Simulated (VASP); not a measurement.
# Nb3Te (Pm-3n) in VASP: single point with r2SCAN+U

Aim: the single point of Nb3Te with r2SCAN+U.

Program: VASP 6.6.1. These are calculated values, not measurements. Logs are shortened: lines on timing, memory, paths and dates and some standing lists are left out, and cuts for length are marked.

## (1) The cell of the first run

Symmetry: Pm-3n, No. 223, cubic system. The conventional cell has a = 5.261 Å, b = 5.261 Å, c = 5.261 Å, α = 90.00°, β = 90.00°, γ = 90.00°. Within 3.9 Å of Te (site symmetry m-3) lie 12 Nb at 2.94 Å. Nb (site symmetry -4m2) has 10 Nb at 2.63 to 3.22 Å and 4 Te at 2.94 Å within 3.5 Å.

## (2) Single point, r2SCAN+U, collinear spin, ferromagnetic start

Contents of POSCAR:

```
Nb3Te
1.0
    5.2610000000      0.0000000000      0.0000000000
    0.0000000000      5.2610000000      0.0000000000
    0.0000000000      0.0000000000      5.2610000000
Te Nb
2 6
Direct
    0.0000000000      0.0000000000      0.0000000000
    0.5000000000      0.5000000000      0.5000000000
    0.2500000000      0.0000000000      0.5000000000
    0.5000000000      0.7500000000      0.0000000000
    0.7500000000      0.0000000000      0.5000000000
    0.5000000000      0.2500000000      0.0000000000
    0.0000000000      0.5000000000      0.7500000000
    0.0000000000      0.5000000000      0.2500000000
```

Contents of INCAR.step1:

```
SYSTEM = Nb3Te
ALGO     = Normal         ! electronic algorithm
EDIFF    = 1E-4           ! SCF threshold, eV
ENCUT    = 520            ! plane-wave cutoff, eV
GGA      = PE             ! functional
ISMEAR   = -1             ! smearing method
ISPIN    = 2              ! spin polarisation
LASPH    = .True.         ! aspherical terms in the spheres
LCHARG   = .False.        ! write CHGCAR
LDAU     = .True.         ! DFT+U
LDAUJ    = 0 0          
LDAUL    = -1 2           ! shell
LDAUTYPE = 2            
LDAUU    = 0 0.7          ! U, eV
LMAXMIX  = 4              ! l up to which the mixer works
LREAL    = .False.        ! projectors in reciprocal space
LWAVE    = .True.         ! write WAVECAR
MAGMOM   = 0 0 0.1 0.1 0.1 0.1 0.1 0.1 ! initial moments
NBANDS   = 59             ! bands
NELM     = 150            ! most SCF steps
PREC     = Accurate       ! precision mode
SIGMA    = 0.05           ! smearing width, eV
```

Contents of INCAR.step2:

```
SYSTEM = Nb3Te
ALGO     = Normal         ! electronic algorithm
EDIFF    = 1E-6           ! SCF threshold, eV
ENCUT    = 520            ! plane-wave cutoff, eV
ISIF     = 2              ! what is computed and relaxed
ISMEAR   = -1             ! smearing method
ISPIN    = 2              ! spin polarisation
ISTART   = 1            
LASPH    = .True.         ! aspherical terms in the spheres
LCHARG   = .False.        ! write CHGCAR
LDAU     = .True.         ! DFT+U
LDAUJ    = 0 0          
LDAUL    = -1 2           ! shell
LDAUPRINT= 1            
LDAUTYPE = 2            
LDAUU    = 0 0.7          ! U, eV
LMAXMIX  = 4              ! l up to which the mixer works
LMIXTAU  = .True.       
LORBIT   = 11             ! projections on sites
LREAL    = .False.        ! projectors in reciprocal space
LWAVE    = .False.        ! write WAVECAR
MAGMOM   = 0 0 0.1 0.1 0.1 0.1 0.1 0.1 ! initial moments
METAGGA  = R2SCAN         ! meta-GGA
NBANDS   = 59             ! bands
NELM     = 150            ! most SCF steps
PREC     = Accurate       ! precision mode
SIGMA    = 0.05           ! smearing width, eV
```

Contents of KPOINTS:

```
k-points
0
Gamma
  4 4 4
  0 0 0
```

Potentials or basis: VASP PAW PBE potentials, release 64 (Te, Nb_sv).

Launch:

```sh
> cat potpaw_PBE.64/Te/POTCAR potpaw_PBE.64/Nb_sv/POTCAR > POTCAR
> cp INCAR.step1 INCAR
> mpirun -np 1 vasp_std > vasp.out
> cp INCAR.step2 INCAR
> mpirun -np 1 vasp_std > vasp.out
```

OUTCAR:

```text
SYSTEM = Nb3Te
   EDIFF = 1E-6
   ENCUT = 520
   ISIF = 2
   ISMEAR = -1
   ISPIN = 2
   ISTART = 1
   LASPH = .True.
   LORBIT = 11
   LREAL = .False.
   METAGGA = R2SCAN
   NELM = 150
   PREC = Accurate

 ion  position               nearest neighbor table
   1  0.000  0.000  0.000-   3 2.94   4 2.94   5 2.94   6 2.94   7 2.94   8 2.94   3 2.94   5 2.94
                             7 2.94   8 2.94   4 2.94   6 2.94
   2  0.500  0.500  0.500-   3 2.94   4 2.94   5 2.94   6 2.94   7 2.94   8 2.94   4 2.94   6 2.94
                             3 2.94   5 2.94   7 2.94   8 2.94
   3  0.250  0.000  0.500-   5 2.63   5 2.63   1 2.94   1 2.94   2 2.94   2 2.94
   4  0.500  0.750  0.000-   6 2.63   6 2.63   1 2.94   2 2.94   2 2.94   1 2.94
   5  0.750  0.000  0.500-   3 2.63   3 2.63   1 2.94   1 2.94   2 2.94   2 2.94
   6  0.500  0.250  0.000-   4 2.63   4 2.63   1 2.94   2 2.94   2 2.94   1 2.94
   7  0.000  0.500  0.750-   8 2.63   8 2.63   1 2.94   2 2.94   1 2.94   2 2.94
   8  0.000  0.500  0.250-   7 2.63   7 2.63   1 2.94   2 2.94   1 2.94   2 2.94

  LATTYP: Found a simple cubic cell.
 ALAT       =     5.2610000000

  Lattice vectors:

 A1 = (   5.2610000000,   0.0000000000,   0.0000000000)
 A2 = (   0.0000000000,   5.2610000000,   0.0000000000)
 A3 = (   0.0000000000,   0.0000000000,   5.2610000000)

Analysis of symmetry for initial positions (statically):
=====================================================================
 Subroutine PRICEL returns:
 Original cell was already a primitive cell.

 Routine SETGRP: Setting up the symmetry group for a
 simple cubic supercell.

 Subroutine GETGRP returns: Found 48 space group operations
 (whereof 24 operations were pure point group operations)
 out of a pool of 48 trial point group operations.

The static configuration has the point symmetry T_h .
 The point group associated with its full space group is O_h .

Analysis of symmetry for dynamics (positions and initial velocities):
=====================================================================
 Subroutine PRICEL returns:
 Original cell was already a primitive cell.

 Routine SETGRP: Setting up the symmetry group for a
 simple cubic supercell.

 Subroutine GETGRP returns: Found 48 space group operations
 (whereof 24 operations were pure point group operations)
 out of a pool of 48 trial point group operations.

The dynamic configuration has the point symmetry T_h .
 The point group associated with its full space group is O_h .

Analysis of structural, dynamic, and magnetic symmetry:
=====================================================================
 Subroutine PRICEL returns:
 Original cell was already a primitive cell.

 Routine SETGRP: Setting up the symmetry group for a
 simple cubic supercell.

 Subroutine GETGRP returns: Found 48 space group operations
 (whereof 24 operations were pure point group operations)
 out of a pool of 48 trial point group operations.

The overall configuration has the point symmetry T_h .
 The point group associated with its full space group is O_h .

 Subroutine INISYM returns: Found 48 space group operations
 (whereof 24 operations are pure point group operations),
 and found     1 'primitive' translations

----------------------------------------------------------------------------------------

                                     Primitive cell

  volume of cell :     145.6146

  direct lattice vectors                    reciprocal lattice vectors
     5.261000000  0.000000000  0.000000000     0.190077932  0.000000000  0.000000000
     0.000000000  5.261000000  0.000000000     0.000000000  0.190077932  0.000000000
     0.000000000  0.000000000  5.261000000     0.000000000  0.000000000  0.190077932

  length of vectors
     5.261000000  5.261000000  5.261000000     0.190077932  0.190077932  0.190077932

[... 100 lines left out ...]
  Thomas-Fermi vector in A             =   2.518049
   LORBIT       =     11    0 simple, 1 ext, 2 COOP (PROOUT), +10 PAW based schemes
 LDA+U is selected, type is set to LDAUTYPE =  2
   angular momentum for each species LDAUL =    -1    2
   U (eV)           for each species LDAUU =   0.0  0.7
   J (eV)           for each species LDAUJ =   0.0  0.0
   METAGGA = R2SCAN    functional components
   LHFCALC =     F    Hartree Fock is set to
   AEXX    =    0.0000 exact exchange contribution
   IVDW    =     0    specifies the selected vdW correction
   LEPSILON=     F    determine dielectric tensor
   LRPA    =     F    only Hartree local field effects (RPA)
 spin polarized calculation
  energy-cutoff  :      520.00
  volume of cell :      145.61
 maximum number of plane-waves:      3952
 NGX is ok and might be reduce to    40
   NGX = 19   NGY = 19   NGZ = 19

 number of electron      90.0000018 magnetization      -0.0000013

atom =   3  type =  2  l = 2

 onsite density matrix

spin component  1
[... 182 lines left out ...]
  o =  0.2034  v =  0.0000 -0.0000 -0.0000 -0.0000 -1.0000  0.0000  0.0000  0.0000  0.0000  0.0000      0.0000  0.0000  0.0000  0.0000  0.0000  0.0000  0.0000  0.0000  0.0000  0.0000
  o =  0.2034  v =  0.0000  0.0000  0.0000  0.0000  0.0000  0.0000 -0.0000  0.0000 -0.0000  1.0000      0.0000  0.0000  0.0000  0.0000  0.0000  0.0000  0.0000  0.0000  0.0000  0.0000
  o =  0.2246  v =  0.0000  0.0000  0.0000  0.0000  0.0000  0.0000 -0.9586  0.0000  0.2848 -0.0000      0.0000  0.0000  0.0000  0.0000  0.0000  0.0000  0.0000  0.0000  0.0000  0.0000
  o =  0.2246  v =  0.0000  0.0000  0.0000  0.0000  0.0000  0.0000  0.2848 -0.0000  0.9586  0.0000      0.0000  0.0000  0.0000  0.0000  0.0000  0.0000  0.0000  0.0000  0.0000  0.0000
  o =  0.2246  v =  0.0000 -0.9215 -0.0000  0.3883  0.0000  0.0000  0.0000  0.0000  0.0000  0.0000      0.0000  0.0000  0.0000  0.0000  0.0000  0.0000  0.0000  0.0000  0.0000  0.0000
  o =  0.2246  v =  0.0000 -0.3883  0.0000 -0.9215  0.0000  0.0000  0.0000  0.0000  0.0000  0.0000      0.0000  0.0000  0.0000  0.0000  0.0000  0.0000  0.0000  0.0000  0.0000  0.0000
  o =  0.2809  v =  1.0000  0.0000  0.0000  0.0000  0.0000  0.0000  0.0000  0.0000  0.0000  0.0000      0.0000  0.0000  0.0000  0.0000  0.0000  0.0000  0.0000  0.0000  0.0000  0.0000
  o =  0.2809  v =  0.0000  0.0000  0.0000  0.0000  0.0000  1.0000  0.0000  0.0000  0.0000  0.0000      0.0000  0.0000  0.0000  0.0000  0.0000  0.0000  0.0000  0.0000  0.0000  0.0000
  o =  0.3498  v =  0.0000  0.0000  0.0000  0.0000  0.0000  0.0000 -0.0000 -1.0000  0.0000  0.0000      0.0000  0.0000  0.0000  0.0000  0.0000  0.0000  0.0000  0.0000  0.0000  0.0000
  o =  0.3498  v =  0.0000  0.0000 -1.0000 -0.0000  0.0000  0.0000  0.0000  0.0000  0.0000  0.0000      0.0000  0.0000  0.0000  0.0000  0.0000  0.0000  0.0000  0.0000  0.0000  0.0000

 number of electron      90.0000018 magnetization       0.0000001

 Free energy of the ion-electron system (eV)
  ---------------------------------------------------
  ext. energy  EPLUGINS =         0.00000000
  ---------------------------------------------------
  free energy    TOTEN  =      -197.74727777 eV

  energy without entropy =     -197.73540738  energy(sigma->0) =     -197.74134258

 E-fermi :  12.8338     XC(G=0): -13.3758

 val. band max:       12.7117045571   @ k =   0.5000   0.5000   0.0000
 cond. band min:      13.0590640781   @ k =   0.2500   0.2500   0.2500
 fundamental gap:      0.3473595210
 Fermi energy:        12.8337930103

 spin component 1

 k-point     1 :       0.0000    0.0000    0.0000
  band No.  band energies     occupation
      1     -44.1510      1.00000
      2     -44.0632      1.00000
      3     -44.0632      1.00000
      4     -43.8117      1.00000
      5     -43.8117      1.00000
      6     -43.8117      1.00000
[... 589 lines left out ...]
     56      15.4160      0.00000
     57      15.4160      0.00000
 Fermi energy:        12.8337930103

 spin component 2

 k-point     1 :       0.0000    0.0000    0.0000
  band No.  band energies     occupation
      1     -44.1510      1.00000
      2     -44.0632      1.00000
      3     -44.0632      1.00000
      4     -43.8117      1.00000
      5     -43.8117      1.00000
      6     -43.8117      1.00000
[... 589 lines left out ...]
     56      15.4160      0.00000
     57      15.4160      0.00000
 [bands above 57 left out]

------------------------ aborting loop because EDIFF is reached ----------------------------------------

  FORCE on cell =-STRESS in cart. coord.  units (eV):
  Direction    XX          YY          ZZ          XY          YZ          ZX
  --------------------------------------------------------------------------------------
  -------------------------------------------------------------------------------------
  Total        1.5686790      1.5686790      1.5686790      0.0000000     -0.0000000     -0.0000000
  in kB       17.2599588     17.2599588     17.2599588      0.0000000     -0.0000000     -0.0000000
  external PRESSURE =      17.2599588 kB  Pullay stress =       0.0000000 kB

 VOLUME and BASIS-vectors are now :
 -----------------------------------------------------------------------------
  energy-cutoff  :      520.00
  volume of cell :      145.61
      direct lattice vectors                 reciprocal lattice vectors
     5.261000000  0.000000000  0.000000000     0.190077932  0.000000000  0.000000000
     0.000000000  5.261000000  0.000000000     0.000000000  0.190077932  0.000000000
     0.000000000  0.000000000  5.261000000     0.000000000  0.000000000  0.190077932

 POSITION                                       TOTAL-FORCE (eV/Angst)
 -----------------------------------------------------------------------------------
      0.00000      0.00000      0.00000        -0.000000      0.000000      0.000000
      2.63050      2.63050      2.63050        -0.000000      0.000000      0.000000
      1.31525      0.00000      2.63050         0.000000     -0.000000     -0.000000
      2.63050      3.94575      0.00000         0.000000      0.000000     -0.000000
      3.94575      0.00000      2.63050        -0.000000      0.000000      0.000000
      2.63050      1.31525      0.00000        -0.000000      0.000000      0.000000
      0.00000      2.63050      3.94575        -0.000000      0.000000      0.000000
      0.00000      2.63050      1.31525        -0.000000     -0.000000     -0.000000
 -----------------------------------------------------------------------------------
    total drift:                                0.000000     -0.000000      0.000000

  FREE ENERGIE OF THE ION-ELECTRON SYSTEM (eV)
  ---------------------------------------------------
  free  energy   TOTEN  =      -197.7472777700 eV

  energy  without entropy=     -197.7354073828  energy(sigma->0) =     -197.74134258

 total charge

# of ion       s       p       d       tot
------------------------------------------
    1        1.304   2.007   0.199   3.510
    2        1.304   2.007   0.199   3.510
    3        2.169   6.003   2.529  10.701
    4        2.169   6.003   2.529  10.701
    5        2.169   6.003   2.529  10.701
    6        2.169   6.003   2.529  10.701
    7        2.169   6.003   2.529  10.701
    8        2.169   6.003   2.529  10.701
--------------------------------------------------
tot         15.620  40.030  15.574  71.224

 magnetization (x)

# of ion       s       p       d       tot
------------------------------------------
    1       -0.000  -0.000   0.000   0.000
    2       -0.000  -0.000   0.000   0.000
    3       -0.000   0.000  -0.000  -0.000
    4       -0.000   0.000  -0.000  -0.000
    5       -0.000   0.000  -0.000  -0.000
    6       -0.000   0.000  -0.000  -0.000
    7       -0.000   0.000  -0.000  -0.000
    8       -0.000   0.000  -0.000  -0.000
--------------------------------------------------
tot         -0.000   0.000  -0.000  -0.000
```

Run time: 4.7 min. Hardware: 1 thread of Intel Xeon 6975P-C (Granite Rapids), shared host; peak memory 0.38 GiB.

Results:

```
Free energy                                           : -197.7473 eV
Pressure                                              : 1.7 GPa
Band gap on the k mesh                                : zero (filled and empty bands overlap)
Net moment                                            : 0.00 μB per cell
Valence electrons inside the program's atomic spheres : Te 3.51; Nb 10.70
```

Levels at points of the mesh, in eV from the Fermi level:
Spin up:
| k point | band 41 | band 42 | band 43 | band 44 | band 45 | band 46 | band 47 | band 48 |
| --- | --- | --- | --- | --- | --- | --- | --- | --- |
| (0.00, 0.00, 0.00) | -1.65 | -1.65 | -0.76 | -0.76 | -0.71 | 2.04 | 2.04 | 2.04 |
| (0.50, 0.00, 0.00) | -1.86 | -1.86 | -1.32 | -1.32 | 0.83 | 0.83 | 1.67 | 1.67 |
| (0.50, 0.50, 0.00) | -0.90 | -0.53 | -0.53 | -0.29 | -0.27 | -0.23 | -0.23 | -0.12 |
| (0.50, 0.50, 0.50) | -0.89 | -0.89 | -0.83 | -0.83 | -0.83 | -0.83 | -0.83 | -0.83 |
Spin down:
```
           k point  band 42  band 43  band 44  band 45  band 46  band 47
(0.00, 0.00, 0.00)    -1.65    -0.76    -0.76    -0.71     2.04     2.04
(0.50, 0.00, 0.00)    -1.86    -1.32    -1.32     0.83     0.83     1.67
(0.50, 0.50, 0.00)    -0.53    -0.53    -0.29    -0.27    -0.23    -0.23
(0.50, 0.50, 0.50)    -0.89    -0.83    -0.83    -0.83    -0.83    -0.83
```

Eigenvalues of the final occupation matrices:
| site | spin | trace | eigenvalues |
| --- | --- | --- | --- |
| site 3 d | 1 | 1.28 | 0.20 0.22 0.22 0.28 0.35 |
| site 3 d | 2 | 1.28 | 0.20 0.22 0.22 0.28 0.35 |
| site 4 d | 1 | 1.28 | 0.20 0.22 0.22 0.28 0.35 |
| site 4 d | 2 | 1.28 | 0.20 0.22 0.22 0.28 0.35 |
| site 5 d | 1 | 1.28 | 0.20 0.22 0.22 0.28 0.35 |
| site 5 d | 2 | 1.28 | 0.20 0.22 0.22 0.28 0.35 |
| site 6 d | 1 | 1.28 | 0.20 0.22 0.22 0.28 0.35 |
| site 6 d | 2 | 1.28 | 0.20 0.22 0.22 0.28 0.35 |
| site 7 d | 1 | 1.28 | 0.20 0.22 0.22 0.28 0.35 |
| site 7 d | 2 | 1.28 | 0.20 0.22 0.22 0.28 0.35 |
| site 8 d | 1 | 1.28 | 0.20 0.22 0.22 0.28 0.35 |
| site 8 d | 2 | 1.28 | 0.20 0.22 0.22 0.28 0.35 |

Caveat: the PAW data sets were made with another functional, which shifts forces and pressure a little; spin-orbit coupling is left out, which moves the levels of the heavy elements; the U is typed as a test and isn't derived for this compound. The state reached can hang on the start; a lower one may exist.
